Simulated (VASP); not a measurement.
# PtS₂: G0W0 on PBE, by k mesh

PtS₂, sheet, 3 atoms in the cell. PBE, GW; PAW potentials S_GW, Pt_GW (PBE set).

| k mesh | Quasiparticle gap on the mesh (eV) | Gap of the starting point on the mesh (eV) | Quasiparticle gap at the zone centre (eV) | Starting gap at the zone centre (eV) | Correction of the gap between the band edges on the mesh (eV) | Time (s) |
|---|---|---|---|---|---|---|
| 3 × 3 × 1 | 3.92 | 2.61 | 5.37 | 3.94 | 1.31 | 14 |
| 9 × 9 × 1 | 2.74 | 1.86 | 4.87 | 3.94 | 0.88 | 104 |
| 12 × 12 × 1 | 2.60 | 1.76 | 4.85 | 3.94 | 0.84 | 224 |

Limits: spin-orbit coupling is left out, which changes the gap somewhat with Pt; the sum over empty states is short: their number is 0.6 times that of the plane waves under the response cutoff; row 1: band edges that lie off the 3 × 3 × 1 mesh are missed; the cell has 9 Å of vacuum and the Coulomb term isn't truncated, so periodic images screen the sheet, and a lone sheet's gap is wider.

## Input of the first row

INCAR.step1:
```
PREC = Accurate
ENCUT = 300
ISMEAR = 0
SIGMA = 0.05
LASPH = T
LREAL = F
GGA = PE
ALGO = Normal
EDIFF = 1E-8
NELM = 150
LWAVE = T
LCHARG = F
```

INCAR.step2, as INCAR.step1 but for:
```
- ALGO = Normal
- NELM = 150
+ ALGO = Exact
+ NELM = 1
+ ISTART = 1
+ NBANDS = 128
+ LOPTICS = T
```

INCAR.step3:
```
PREC = Accurate
ENCUT = 300
ISMEAR = 0
SIGMA = 0.05
LASPH = T
LREAL = F
GGA = PE
ALGO = EVGW0
NBANDS = 128
NBANDSGW = 15
ENCUTGW = 80
NOMEGA = 48
PRECFOCK = Fast
ISTART = 1
LWAVE = F
LCHARG = F
NELMGW = 1
```

KPOINTS:
```
k-points
0
Gamma
  3 3 1
```

POSCAR:
```
PtS2
1.0
    3.5432000000      0.0000000000      0.0000000000
    1.7716000000      3.0685012107      0.0000000000
    0.0000000000      0.0000000000     11.2876151988
S Pt
2 1
Direct
    0.0000000000      0.0000000000      0.3986670276
    0.6666666666      0.6666666666      0.6013329724
    0.3333333333      0.3333333333      0.5000000000
```

Commands (each step's output is kept before the next begins):
```
cat potpaw_PBE.64/S_GW/POTCAR potpaw_PBE.64/Pt_GW/POTCAR > POTCAR
cp INCAR.step1 INCAR
mpirun -np 4 vasp_std > vasp.out
cp INCAR.step2 INCAR
mpirun -np 4 vasp_std > vasp.out
cp INCAR.step3 INCAR
mpirun -np 4 vasp_std > vasp.out
```

Changes of the last row against the first:
```
(all steps)
+ KPAR = 4
(KPOINTS)
-  3 3 1
+  12 12 1
```

VASP 6.6.1 took 14 s on 4 cores (AMD EPYC 9R45 (Zen 5)), a shared host.
